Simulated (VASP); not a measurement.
**RbMgF₃ (strained database structure), PBE single-point calculation: VASP's output and the unnamed code's**

POSCAR

```
Rb Mg F
 1.0000000000000000
     4.0265010891999999    0.0000000000000000    0.0000000000000000
     0.0000000000000000    4.0265010891999999    0.0000000000000000
     0.0000000000000000    0.0000000000000000    4.0593820841000001
 Rb  Mg  F
   1   1   3
Cartesian
  0.0000000000000000  0.0000000000000000  0.0000000000000000
  2.0132505446000000  2.0132505446000000  2.0296910420500001
  0.0000000000000000  2.0132505446000000  2.0296910420500001
  2.0132505446000000  0.0000000000000000  2.0296910420500001
  2.0132505446000000  2.0132505446000000  0.0000000000000000
```

VASP ran with the recommended PBE PAW datasets (32 valence electrons in the cell).

From OUTCAR

```
k-points           NKPTS =     40   k-points in BZ     NKDIM =     40   number of bands    NBANDS=     24

   NELECT =      32.0000    total number of electrons

   dimension x,y,z NGX =    30 NGY =   30 NGZ =   30
   dimension x,y,z NGXF=    60 NGYF=   60 NGZF=   60

  energy-cutoff  :      520.00
  volume of cell :       65.81
      direct lattice vectors                 reciprocal lattice vectors
     4.026501089  0.000000000  0.000000000     0.248354583  0.000000000  0.000000000
     0.000000000  4.026501089  0.000000000     0.000000000  0.248354583  0.000000000
     0.000000000  0.000000000  4.059382084     0.000000000  0.000000000  0.246342911

 k-points in reciprocal lattice and weights: KPOINTS created by Atomic Simulation Env
   0.00000000  0.00000000  0.00000000       0.005
   0.16666667  0.00000000  0.00000000       0.019
   0.33333333  0.00000000  0.00000000       0.019
   0.50000000  0.00000000  0.00000000       0.009
   0.16666667  0.16666667  0.00000000       0.019
   0.33333333  0.16666667  0.00000000       0.037
   0.50000000  0.16666667  0.00000000       0.019
   0.33333333  0.33333333  0.00000000       0.019
   ...

 E-fermi :  -0.9188

 k-point     1 :       0.0000    0.0000    0.0000
  band No.  band energies     occupation
      1     -23.5414      2.00000
      2     -21.2766      2.00000
      3     -20.8467      2.00000
      4     -20.8215      2.00000
      5      -7.6739      2.00000
      6      -7.6544      2.00000
      7      -7.6544      2.00000
      8      -3.5698      2.00000
      9      -3.5698      2.00000
     10      -3.5377      2.00000
     11      -2.0432      2.00000
     12      -2.0242      2.00000
     13      -2.0242      2.00000
     14      -1.5995      2.00000
     15      -1.5932      2.00000
     16      -1.5932      2.00000
     17       6.0157      0.00000
     18       8.3922      0.00000
     19       8.4346      0.00000
     20      11.0479      0.00000
     21      11.0479      0.00000
     22      11.1239      0.00000
     23      12.5515      0.00000
     24      15.4569      0.00000

 k-point     2 :       0.1667    0.0000    0.0000
  band No.  band energies     occupation
      1     -23.5096      2.00000
      2     -21.2751      2.00000
      3     -20.8773      2.00000
      4     -20.8242      2.00000
      5      -7.6389      2.00000
      6      -7.6282      2.00000
      7      -7.6089      2.00000
      8      -3.5900      2.00000
      9      -3.5783      2.00000
     10      -3.5506      2.00000
     11      -2.0932      2.00000
     12      -2.0924      2.00000
     13      -2.0777      2.00000
     14      -1.8652      2.00000
     15      -1.6648      2.00000
     16      -1.6602      2.00000
     17       6.5283      0.00000
     18       8.6966      0.00000
     19       8.8188      0.00000
     20      11.1961      0.00000
     21      11.2215      0.00000
     22      11.2774      0.00000
     23      12.5278      0.00000
     24      15.5125      0.00000

 k-point     3 :       0.3333    0.0000    0.0000
  band No.  band energies     occupation
      1     -23.4428      2.00000
      2     -21.2810      2.00000
      3     -20.9411      2.00000
      4     -20.8212      2.00000
      5      -7.6071      2.00000
      6      -7.5318      2.00000
      7      -7.5130      2.00000
      8      -3.6162      2.00000
      9      -3.5989      2.00000
     10      -3.5813      2.00000
     11      -2.4125      2.00000
     12      -2.2218      2.00000
     13      -2.1411      2.00000
     14      -2.1346      2.00000
     15      -1.8254      2.00000
     16      -1.8240      2.00000
     17       7.7297      0.00000
     18       9.2924      0.00000
     19       9.5501      0.00000
     20      11.4815      0.00000
     21      11.5739      0.00000
     22      11.6568      0.00000
     23      12.6293      0.00000
     24      15.6580      0.00000

 k-point     4 :       0.5000    0.0000    0.0000
  band No.  band energies     occupation
      1     -23.4075      2.00000
      2     -21.2893      2.00000
      3     -20.9698      2.00000
      4     -20.8194      2.00000
      5      -7.5907      2.00000
      6      -7.4807      2.00000
      7      -7.4622      2.00000
      8      -3.6478      2.00000
      9      -3.6362      2.00000
     10      -3.5265      2.00000
     11      -2.7167      2.00000
     12      -2.2854      2.00000
     13      -2.1079      2.00000
     14      -2.1071      2.00000
     15      -1.9507      2.00000
     16      -1.9500      2.00000
     17       8.8342      0.00000
     18       9.2530      0.00000
     19       9.6189      0.00000
     20      11.6181      0.00000
     21      11.7163      0.00000
     22      11.9538      0.00000
     23      14.0369      0.00000
     24      14.2970      0.00000

 ...

  Total        2.0610428      2.0610428      1.7547014      0.0000000      0.0000000      0.0000000
  in kB       50.1743799     50.1743799     42.7167539      0.0000000      0.0000000      0.0000000
  external PRESSURE =      47.6885045 kB  Pullay stress =       0.0000000 kB

 POSITION                                       TOTAL-FORCE (eV/Angst)
 -----------------------------------------------------------------------------------
      0.00000      0.00000      0.00000         0.000000      0.000000      0.000000
      2.01325      2.01325      2.02969         0.000000      0.000000      0.000000
      0.00000      2.01325      2.02969         0.000000      0.000000      0.000000
      2.01325      0.00000      2.02969         0.000000      0.000000      0.000000
      2.01325      2.01325      0.00000         0.000000      0.000000      0.000000
 -----------------------------------------------------------------------------------
    total drift:                                0.000000      0.000000     -0.000000

  FREE ENERGIE OF THE ION-ELECTRON SYSTEM (eV)
  ---------------------------------------------------
  free  energy   TOTEN  =       -24.0629207304 eV

  energy  without entropy=      -24.0629207304  energy(sigma->0) =      -24.06292073
```

Datasets and cutoffs are each program's own. VASP's cell holds 32 valence electrons and the unnamed code's 40. The unnamed code's stress includes a Pulay correction; VASP's doesn't.

Problem. What does the unnamed code give for the same cell and level of theory?

Solution. gap between bands v and c 7.48 eV; least direct gap 7.64 eV; pressure 5.2 GPa.

The unnamed code printed

```
SCF 1 converged in 6 iterations: F = -7624.028041 eV  dr2 = 1.59e-9
  greatest PAW one-centre occupation: 1.000 electrons in one spin orbital (limit 2), on the Mg atom at site 1 (counted from 0), in its partial waves of l = 0
NSCF: frozen V_eff on 4 k-points
SCF converged after 6 iterations
Free energy (F): -7624.028041 eV
Harris-Foulkes:  -7624.028041 eV  (|F-HF|=3.74e-9)
Internal energy: -7624.028041 eV  (E = F + TS)
E sigma→0 (E₀):  -7624.028041 eV
Fermi energy:    7.184755 eV
--- Per-component energies (eV) ---
  E_band       = -451.084563
  E_kinetic    = 896.626214
  E_local      = -3727.552530  (includes V_loc(G=0)·N_el)
  E_nonlocal   = 488.906949
  E_hartree    = 1320.747826
  E_xc         = -403.364944
  E_vxc        = -486.932278  (∫ρ·V_xc dr)
  E_paw        = -3512.537939  (= ΣΔE_a)
  E_vpaw       = -263.634929  (= ΣTr[D̂ρ^β])
  E_aug_tail   = 0.006326  (compensation charges beyond the density's cutoff)
  E_ewald      = -2686.859943
  E_smearing   = -0.000000  (= −TS)
  E_closure    = -0.000000  (closes the sum)
  Σ components = -7624.028041   (vs F -7624.028041, Δ=0.00e0)
--- Forces (eV/Å), atoms counted from 1 ---
  atom   1  Rb     0.00000000     0.00000000     0.00000000
  atom   2  Mg     0.00000000    -0.00000000     0.00000000
  atom   3  F      0.00000000    -0.00000000     0.00000000
  atom   4  F     -0.00000000    -0.00000000     0.00000000
  atom   5  F      0.00000000     0.00000000     0.00000000
  max |Σ_I F_I| component: 8.20e-29 eV/Å
--- Stress (GPa, compression-positive) ---
        5.401666       0.000000       0.000000
        0.000000       5.401666       0.000000
        0.000000       0.000000       4.655901
  P = ⅓ Tr σ = 5.1531 GPa (51.531 kbar)
--- Band table (eV; the first three rows and the last of 40) ---
  k-point 0: bands = ["-67.5552", "-34.3176", "-34.3155", "-34.3155", "-18.6819", "-16.4179", "-15.9906", "-15.9655", "-2.8120", "-2.7926", "-2.7926", "1.3015", "1.3015", "1.3331", "2.8051", "2.8240", "2.8240", "3.2529", "3.2591", "3.2591", "10.9008", "13.2585", "13.3009", "15.9146", "15.9146"]
  k-point 1: bands = ["-67.5552", "-34.3189", "-34.3155", "-34.3155", "-18.6511", "-16.4228", "-15.9903", "-15.9888", "-2.7902", "-2.7493", "-2.7493", "1.2872", "1.2872", "1.3161", "2.7423", "2.7806", "2.7806", "2.9820", "3.1950", "3.1950", "11.4067", "13.5243", "13.6957", "16.0750", "16.0750"]
  k-point 2: bands = ["-67.5552", "-34.3215", "-34.3154", "-34.3154", "-18.5862", "-16.4435", "-16.0319", "-15.9850", "-2.7455", "-2.6583", "-2.6583", "1.2382", "1.2382", "1.3355", "2.4320", "2.6202", "2.7442", "2.7442", "3.0357", "3.0357", "12.5953", "14.0975", "14.4001", "16.3884", "16.3884"]
  k-point 39: bands = ["-67.5551", "-34.3225", "-34.3211", "-34.3211", "-18.4461", "-16.1449", "-16.1449", "-16.1017", "-3.2393", "-3.2393", "-3.2206", "-0.3415", "2.3423", "2.3676", "2.3778", "2.4266", "2.4266", "3.4178", "3.4178", "3.4223", "13.6664", "13.6689", "13.6689", "17.9967", "18.4315"]
```

Timing: the PBE single point behind this (5 atoms in its input) took 47 s of wall time on one MPI rank of Intel Xeon Platinum 8488C. Launch command: `mpirun -np 1 vasp_std`. The host was shared, so the time is rough.
